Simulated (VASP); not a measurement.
# Lattice vibrations of EuF2, part 3 of 5

Aim: the phonon dispersion and thermal properties of EuF2. The start is a cell from a database of measured crystal structures.

VASP 6.6.1; PBEsol, 4f electrons in the core; plane waves and PAW (Eu_2, F).

Still holding for the runs below: The data set Eu_2 holds the 4f electrons frozen in the core, so no f bands or f moments appear.

So far. Step 3 (Relax the host again, on a new basis): The start already met the threshold, so nothing moved. Step 4 (Tight relaxation): The run ended after 3 ionic steps, 0.001 eV below its first step, once forces and stress met EDIFFG = -0.002. The relaxed cell has a = 5.463 Å (conventional setting).

The database entry behind the starting cell differs from later determinations by our own check (about 0.8 % short), so it need not match the best structure at ambient conditions.

## Step 5: Born charges and dielectric tensor

In a polar insulator long-range dipole fields split longitudinal from transverse optical modes; these two tensors supply that term.

INCAR reads:

```
SYSTEM = EuF2
PREC = Accurate
ENCUT = 480
EDIFF = 1E-08
NELM = 120
ISMEAR = 0
SIGMA = 0.05
LREAL = .FALSE.
ALGO = Normal
GGA = PS
NBANDS = 17
LWAVE = .FALSE.
LCHARG = .FALSE.
KPAR = 4
LEPSILON = .TRUE.
```

POSCAR reads:

```
EuF2
1.0
    0.0000000000      2.7313275859      2.7313275859
    2.7313275859      0.0000000000      2.7313275859
    2.7313275859      2.7313275859      0.0000000000
Eu F
1 2
Direct
    0.0000000000      0.0000000000      0.0000000000
    0.7500000000      0.7500000000      0.7500000000
    0.2500000000      0.2500000000      0.2500000000
```

KPOINTS reads:

```
Automatic mesh
0
Gamma
8 8 8
0 0 0
```

Potentials, in the order of the species: Eu_2 and F (PBE family, release 64).

Command:

```
mpirun -np 4 vasp_std
```

What it wrote:

```text
[... set-up lines as in an earlier step ...]
 entering main loop
       N       E                     dE             d eps       ncg     rms          rms(c)
DAV:   1     0.202856586885E+03    0.20286E+03   -0.10066E+04  1026   0.121E+03
DAV:   2    -0.639791217441E+01   -0.20925E+03   -0.20068E+03  1523   0.378E+02
DAV:   3    -0.201968452570E+02   -0.13799E+02   -0.13718E+02  1438   0.106E+02
DAV:   4    -0.203561645428E+02   -0.15932E+00   -0.15905E+00  1371   0.115E+01
DAV:   5    -0.203597225948E+02   -0.35581E-02   -0.35578E-02  1524   0.147E+00    0.196E+01
DAV:   6    -0.192543812483E+02    0.11053E+01   -0.43041E+00  1457   0.179E+01    0.148E+01
DAV:   7    -0.192469777396E+02    0.74035E-02   -0.64227E-02  1194   0.225E+00    0.769E+00
DAV:   8    -0.192574032409E+02   -0.10426E-01   -0.22052E-02  1626   0.168E+00    0.224E-01
DAV:   9    -0.192605712678E+02   -0.31680E-02   -0.79672E-03  1131   0.643E-01    0.152E-01
DAV:  10    -0.192605833121E+02   -0.12044E-04   -0.13931E-03  1265   0.350E-01    0.309E-02
DAV:  11    -0.192605956329E+02   -0.12321E-04   -0.59643E-05  1146   0.670E-02    0.108E-02
DAV:  12    -0.192605988870E+02   -0.32541E-05   -0.56734E-06  1297   0.236E-02    0.290E-03
DAV:  13    -0.192605990221E+02   -0.13506E-06   -0.14229E-07  1331   0.345E-03    0.130E-03
DAV:  14    -0.192605991257E+02   -0.10357E-06   -0.23161E-07  1139   0.396E-03    0.369E-04
DAV:  15    -0.192605991245E+02    0.11980E-08   -0.64627E-09   976   0.755E-04
   1 F= -.19260599E+02 E0= -.19260599E+02  d E =-.112907E-14
 Linear response reoptimize wavefunctions to high precision
DAV:   1    -0.192605991207E+02    0.37760E-08   -0.11291E-09   999   0.492E-04
DAV:   2    -0.192605991208E+02   -0.72305E-10   -0.26142E-10   616   0.171E-04
 Linear response G [H, r] |phi>, progress :
  Direction:   1
       N       E                     dE             d eps       ncg     rms
RMM:   1    -0.787231773848E+02   -0.78723E+02   -0.39837E+03  1032   0.171E+03
RMM:   2    -0.848036751585E+02   -0.60805E+01   -0.10437E+02  2031   0.777E+01
RMM:   3    -0.845799207620E+02    0.22375E+00   -0.49501E+00  2100   0.147E+01
RMM:   4    -0.845869484780E+02   -0.70277E-02   -0.44241E-01  2264   0.318E+00
RMM:   5    -0.845849373274E+02    0.20112E-02   -0.27296E-02  2281   0.688E-01
RMM:   6    -0.845849072311E+02    0.30096E-04   -0.24578E-03  2292   0.172E-01
RMM:   7    -0.845849069117E+02    0.31936E-06   -0.26267E-04  2227   0.527E-02
RMM:   8    -0.845849087022E+02   -0.17905E-05   -0.70541E-05  2180   0.212E-02
RMM:   9    -0.845849087552E+02   -0.53052E-07   -0.50162E-05  2145   0.134E-02
RMM:  10    -0.845849090133E+02   -0.25807E-06   -0.50326E-05  2032   0.114E-02
RMM:  11    -0.845849082687E+02    0.74455E-06   -0.43033E-05  1910   0.105E-02
RMM:  12    -0.845849092286E+02   -0.95983E-06   -0.50789E-05  1847   0.107E-02
RMM:  13    -0.845849083111E+02    0.91745E-06   -0.51709E-05  1818   0.105E-02
 Linear response G [H, r] |phi>, progress :
  Direction:   2
       N       E                     dE             d eps       ncg     rms
RMM:   1    -0.799675322215E+02   -0.79968E+02   -0.40882E+03  1032   0.174E+03
RMM:   2    -0.841435435465E+02   -0.41760E+01   -0.11504E+02  2037   0.779E+01
RMM:   3    -0.835876534157E+02    0.55589E+00   -0.44255E+00  2107   0.135E+01
RMM:   4    -0.835722413853E+02    0.15412E-01   -0.39960E-01  2261   0.317E+00
RMM:   5    -0.835708519680E+02    0.13894E-02   -0.25278E-02  2302   0.679E-01
RMM:   6    -0.835708377171E+02    0.14251E-04   -0.18324E-03  2292   0.154E-01
RMM:   7    -0.835708365463E+02    0.11708E-05   -0.18877E-04  2240   0.467E-02
RMM:   8    -0.835708360029E+02    0.54342E-06   -0.25925E-05  2163   0.177E-02
RMM:   9    -0.835708370965E+02   -0.10936E-05   -0.23349E-05  2117   0.112E-02
RMM:  10    -0.835708376605E+02   -0.56403E-06   -0.27804E-05  2025   0.968E-03
RMM:  11    -0.835708379397E+02   -0.27916E-06   -0.29627E-05  1915   0.918E-03
RMM:  12    -0.835708378299E+02    0.10980E-06   -0.30352E-05  1862   0.908E-03
RMM:  13    -0.835708382693E+02   -0.43935E-06   -0.24705E-05  1814   0.900E-03
 Linear response G [H, r] |phi>, progress :
  Direction:   3
       N       E                     dE             d eps       ncg     rms
RMM:   1    -0.749231783841E+02   -0.74923E+02   -0.36971E+03  1049   0.161E+03
RMM:   2    -0.869372054357E+02   -0.12014E+02   -0.87874E+01  1987   0.749E+01
RMM:   3    -0.863211261010E+02    0.61608E+00   -0.48140E+00  2018   0.148E+01
RMM:   4    -0.863098271750E+02    0.11299E-01   -0.39835E-01  2188   0.349E+00
RMM:   5    -0.863081852295E+02    0.16419E-02   -0.26034E-02  2231   0.792E-01
RMM:   6    -0.863083781349E+02   -0.19291E-03   -0.35483E-03  2231   0.206E-01
RMM:   7    -0.863083579282E+02    0.20207E-04   -0.25929E-04  2158   0.563E-02
RMM:   8    -0.863083569284E+02    0.99978E-06   -0.19406E-05  2116   0.216E-02
RMM:   9    -0.863083542083E+02    0.27201E-05    0.36118E-05  2072   0.114E-02
RMM:  10    -0.863083554092E+02   -0.12009E-05    0.25345E-05  1953   0.932E-03
RMM:  11    -0.863083565370E+02   -0.11278E-05    0.14570E-05  1857   0.879E-03
RMM:  12    -0.863083558595E+02    0.67746E-06    0.21568E-05  1781   0.910E-03
RMM:  13    -0.863083567310E+02   -0.87154E-06    0.13270E-05  1768   0.874E-03
 Linear response to external field (no local field effect), progress :
  Direction:   1
       N       E                     dE             d eps       ncg     rms          rms(c)
RMM:   1    -0.982703972315E-01   -0.98270E-01   -0.84757E+00  1045   0.730E+01
RMM:   2    -0.180482931800E+00   -0.82213E-01   -0.20797E-02  1568   0.224E+00
RMM:   3    -0.184170539659E+00   -0.36876E-02   -0.92751E-03  1971   0.554E-01
RMM:   4    -0.184245809111E+00   -0.75269E-04   -0.28591E-04  2143   0.775E-02
RMM:   5    -0.184251640161E+00   -0.58310E-05   -0.19738E-05  2143   0.163E-02
RMM:   6    -0.184251966167E+00   -0.32601E-06   -0.14713E-06  2034   0.391E-03
RMM:   7    -0.184251994205E+00   -0.28038E-07   -0.21098E-07  1882   0.125E-03
RMM:   8    -0.184251995001E+00   -0.79552E-09   -0.37413E-08  1613   0.553E-04
 change of polarisation eV/A/(eV/A) component  1 :     0.369    -0.006    -0.005
 dielectric tensor                  component  1 :     2.636    -0.028    -0.023
 Linear response to external field (no local field effect), progress :
  Direction:   2
       N       E                     dE             d eps       ncg     rms          rms(c)
RMM:   1    -0.957586959672E-01   -0.95759E-01   -0.82433E+00  1046   0.717E+01
RMM:   2    -0.174640434079E+00   -0.78882E-01   -0.20681E-02  1564   0.219E+00
RMM:   3    -0.178237639366E+00   -0.35972E-02   -0.94359E-03  1972   0.587E-01
RMM:   4    -0.178316090459E+00   -0.78451E-04   -0.30368E-04  2119   0.901E-02
RMM:   5    -0.178323450992E+00   -0.73605E-05   -0.24844E-05  2145   0.191E-02
RMM:   6    -0.178323857887E+00   -0.40690E-06   -0.98924E-07  2011   0.401E-03
RMM:   7    -0.178323882014E+00   -0.24127E-07   -0.12309E-07  1901   0.106E-03
RMM:   8    -0.178323880881E+00    0.11329E-08   -0.13417E-08  1600   0.508E-04
 change of polarisation eV/A/(eV/A) component  2 :    -0.006     0.357     0.008
 dielectric tensor                  component  2 :    -0.028     2.584     0.038
 Linear response to external field (no local field effect), progress :
  Direction:   3
       N       E                     dE             d eps       ncg     rms          rms(c)
RMM:   1    -0.104589489139E+00   -0.10459E+00   -0.96274E+00  1037   0.764E+01
RMM:   2    -0.191367903291E+00   -0.86778E-01   -0.23583E-02  1654   0.219E+00
RMM:   3    -0.194915331777E+00   -0.35474E-02   -0.75659E-03  1980   0.530E-01
RMM:   4    -0.194987002281E+00   -0.71671E-04   -0.28628E-04  2087   0.951E-02
RMM:   5    -0.194993062402E+00   -0.60601E-05   -0.24406E-05  2098   0.269E-02
RMM:   6    -0.194994057529E+00   -0.99513E-06   -0.22203E-06  2006   0.539E-03
RMM:   7    -0.194994094392E+00   -0.36862E-07   -0.13954E-07  1835   0.161E-03
RMM:   8    -0.194994097271E+00   -0.28797E-08   -0.21198E-08  1560   0.535E-04
 change of polarisation eV/A/(eV/A) component  3 :    -0.005     0.008     0.390
 dielectric tensor                  component  3 :    -0.023     0.038     2.732
 Linear response to external field, progress :
  Direction:   1
       N       E                     dE             d eps       ncg     rms          rms(c)
RMM:   1    -0.995459268993E-01   -0.99546E-01   -0.87822E+00  2096   0.737E+01
RMM:   2    -0.182173576192E+00   -0.82628E-01   -0.21762E-02  3239   0.220E+00    0.781E-01
RMM:   3    -0.173345413016E+00    0.88282E-02   -0.13512E-02  3399   0.157E+00    0.422E-01
RMM:   4    -0.176872901244E+00   -0.35275E-02   -0.77946E-03  3811   0.122E+00    0.167E-01
RMM:   5    -0.180053714675E+00   -0.31808E-02   -0.11926E-03  4174   0.355E-01    0.335E-02
RMM:   6    -0.180129090721E+00   -0.75376E-04   -0.10950E-04  4069   0.112E-01    0.113E-02
RMM:   7    -0.180345972184E+00   -0.21688E-03   -0.25436E-05  4097   0.549E-02    0.763E-03
RMM:   8    -0.180384298073E+00   -0.38326E-04   -0.44641E-06  4132   0.206E-02    0.139E-03
RMM:   9    -0.180392088968E+00   -0.77909E-05   -0.10508E-06  4306   0.749E-03    0.726E-04
RMM:  10    -0.180396427693E+00   -0.43387E-05   -0.10619E-07  4388   0.169E-03    0.353E-04
RMM:  11    -0.180398420881E+00   -0.19932E-05    0.45728E-08  3962   0.106E-03    0.102E-04
RMM:  12    -0.180397706937E+00    0.71394E-06   -0.69284E-09  3988   0.488E-04    0.407E-05
RMM:  13    -0.180397583766E+00    0.12317E-06    0.39056E-08  2651   0.366E-04    0.181E-05
RMM:  14    -0.180397585343E+00   -0.15769E-08    0.20812E-08  2274   0.350E-04    0.805E-06
 change of polarisation eV/A/(eV/A) component  1 :     0.337    -0.002    -0.001
 dielectric tensor                  component  1 :     2.495    -0.008    -0.006
 Linear response to external field, progress :
  Direction:   2
       N       E                     dE             d eps       ncg     rms          rms(c)
RMM:   1    -0.995362460768E-01   -0.99536E-01   -0.87821E+00  2091   0.738E+01
RMM:   2    -0.182162422705E+00   -0.82626E-01   -0.21691E-02  3241   0.220E+00    0.781E-01
RMM:   3    -0.173347954085E+00    0.88145E-02   -0.13427E-02  3413   0.156E+00    0.422E-01
RMM:   4    -0.176879127662E+00   -0.35312E-02   -0.77962E-03  3817   0.122E+00    0.167E-01
RMM:   5    -0.180080628518E+00   -0.32015E-02   -0.11961E-03  4190   0.357E-01    0.346E-02
RMM:   6    -0.180133040976E+00   -0.52412E-04   -0.11147E-04  4076   0.114E-01    0.114E-02
RMM:   7    -0.180343460686E+00   -0.21042E-03   -0.25731E-05  4107   0.557E-02    0.773E-03
RMM:   8    -0.180383699783E+00   -0.40239E-04   -0.44715E-06  4134   0.209E-02    0.145E-03
RMM:   9    -0.180391942057E+00   -0.82423E-05   -0.10897E-06  4313   0.763E-03    0.732E-04
RMM:  10    -0.180396364944E+00   -0.44229E-05   -0.93677E-08  4392   0.166E-03    0.369E-04
RMM:  11    -0.180398447295E+00   -0.20824E-05    0.43345E-08  3971   0.109E-03    0.112E-04
RMM:  12    -0.180397722022E+00    0.72527E-06   -0.11643E-09  4037   0.482E-04    0.427E-05
RMM:  13    -0.180397591306E+00    0.13072E-06    0.43715E-08  2647   0.355E-04    0.193E-05
RMM:  14    -0.180397605712E+00   -0.14406E-07    0.13750E-08  2304   0.343E-04    0.642E-06
 change of polarisation eV/A/(eV/A) component  2 :    -0.001     0.337    -0.000
 dielectric tensor                  component  2 :    -0.002     2.495    -0.001
 Linear response to external field, progress :
  Direction:   3
       N       E                     dE             d eps       ncg     rms          rms(c)
RMM:   1    -0.995364126222E-01   -0.99536E-01   -0.87821E+00  2091   0.738E+01
RMM:   2    -0.182163641423E+00   -0.82627E-01   -0.21695E-02  3241   0.220E+00    0.781E-01
RMM:   3    -0.173347232547E+00    0.88164E-02   -0.13422E-02  3402   0.156E+00    0.422E-01
RMM:   4    -0.176881964188E+00   -0.35347E-02   -0.78290E-03  3816   0.122E+00    0.167E-01
RMM:   5    -0.180074954603E+00   -0.31930E-02   -0.11893E-03  4190   0.358E-01    0.346E-02
RMM:   6    -0.180133217726E+00   -0.58263E-04   -0.11240E-04  4072   0.114E-01    0.114E-02
RMM:   7    -0.180343436961E+00   -0.21022E-03   -0.26024E-05  4102   0.561E-02    0.779E-03
RMM:   8    -0.180383528379E+00   -0.40091E-04   -0.45144E-06  4143   0.210E-02    0.147E-03
RMM:   9    -0.180391916278E+00   -0.83879E-05   -0.10859E-06  4313   0.765E-03    0.740E-04
RMM:  10    -0.180396363576E+00   -0.44473E-05   -0.77528E-08  4392   0.163E-03    0.374E-04
RMM:  11    -0.180398411311E+00   -0.20477E-05    0.57924E-08  3975   0.107E-03    0.114E-04
RMM:  12    -0.180397691239E+00    0.72007E-06    0.24721E-08  4035   0.465E-04    0.415E-05
RMM:  13    -0.180397547115E+00    0.14412E-06    0.60881E-08  2640   0.337E-04    0.184E-05
RMM:  14    -0.180397565658E+00   -0.18543E-07    0.31592E-08  2285   0.327E-04    0.775E-06
 change of polarisation eV/A/(eV/A) component  3 :     0.001    -0.000     0.337
 dielectric tensor                  component  3 :     0.005    -0.002     2.495
 Born effective charges drift removed
```

Elapsed: 1.9 min, on 4 MPI ranks of AMD EPYC 7R43, shared host; peak memory 0.84 GiB.

OUTCAR, selected parts (step 5):

```text
   ENCUT  =  480.0 eV  35.28 Ry    5.94 a.u.   6.90  6.90  6.90*2*pi/ulx,y,z

   NELECT =      22.0000    total number of electrons

  Total       -0.0189761     -0.0189761     -0.0189761     -0.0000000      0.0000000      0.0000000
  in kB       -0.7460476     -0.7460476     -0.7460476     -0.0000000      0.0000000      0.0000000
  external PRESSURE =      -0.7460476 kB  Pullay stress =       0.0000000 kB

 POSITION                                       TOTAL-FORCE (eV/Angst)
 -----------------------------------------------------------------------------------
      0.00000      0.00000      0.00000         0.000000      0.000000      0.000000
      4.09699      4.09699      4.09699         0.000000      0.000000     -0.000000
      1.36566      1.36566      1.36566        -0.000000     -0.000000      0.000000
 -----------------------------------------------------------------------------------
    total drift:                                0.000000      0.000000      0.000000

 MACROSCOPIC STATIC DIELECTRIC TENSOR (including local field effects in DFT)
 ------------------------------------------------------
           2.495426    -0.000000     0.000000
          -0.000000     2.495426     0.000000
           0.000000    -0.000000     2.495426
 ------------------------------------------------------

 PIEZOELECTRIC TENSOR (including local field effects)  for field in x, y, z        (C/m^2)
          XX          YY          ZZ          XY          YZ          ZX
  --------------------------------------------------------------------------------
  x     0.00000     0.00000     0.00000     0.00000     0.00000     0.00000
  y     0.00000     0.00000     0.00000     0.00000     0.00000     0.00000
  z     0.00000     0.00000     0.00000     0.00000     0.00000     0.00000

 BORN EFFECTIVE CHARGES (including local field effects) (in |e|, cummulative output)
 ---------------------------------------------------------------------------------
 ion    1
    1     2.58351     0.00000     0.00000
    2     0.00000     2.58351     0.00000
    3     0.00000     0.00000     2.58351
 ion    2
    1    -1.29176     0.00000     0.00000
    2     0.00000    -1.29176     0.00000
    3     0.00000     0.00000    -1.29176
 ion    3
    1    -1.29176     0.00000     0.00000
    2     0.00000    -1.29176     0.00000
    3     0.00000     0.00000    -1.29176

[... 4 parts as in an earlier step ...]

[... 6 further parts left out ...]
```

Energies printed during the response cycles are not total energies of the cell.

This step gave:

- Fermi energy: -1.366 eV
- pressure: -0.07460 GPa
- gap on the k-mesh: 7.612 eV
- least direct gap on the k-mesh: 7.693 eV

Electronic dielectric tensor with local fields:

```
2.50 0.00 0.00
0.00 2.50 0.00
0.00 0.00 2.50
```

Born effective charge (e), principal values of the symmetric part by kind of site:

| atom | atoms with these values | low | middle | high | mean |
| --- | --- | --- | --- | --- | --- |
| Eu1 | 1 | 2.58 | 2.58 | 2.58 | 2.58 |
| F2 | 2 | -1.29 | -1.29 | -1.29 | -1.29 |

In full for F2:

```
-1.29  0.00  0.00
 0.00 -1.29  0.00
 0.00  0.00 -1.29
```

[end of part 3 of 5]

[Lines on the potential files, build, host, timing and source positions are cut from VASP's logs without a mark.]

[Logs are printed without paths, hosts, clocks, repeated set-up lines and the standing remarks that a program may print on its own settings, such as how far it seeks lower states.]

[Hosts, paths, dates, database ids (printed as entryN), source tags and the programs' standing remarks are cut or masked in the printed files.]

[Runs that stopped without an error message from VASP are left out.]
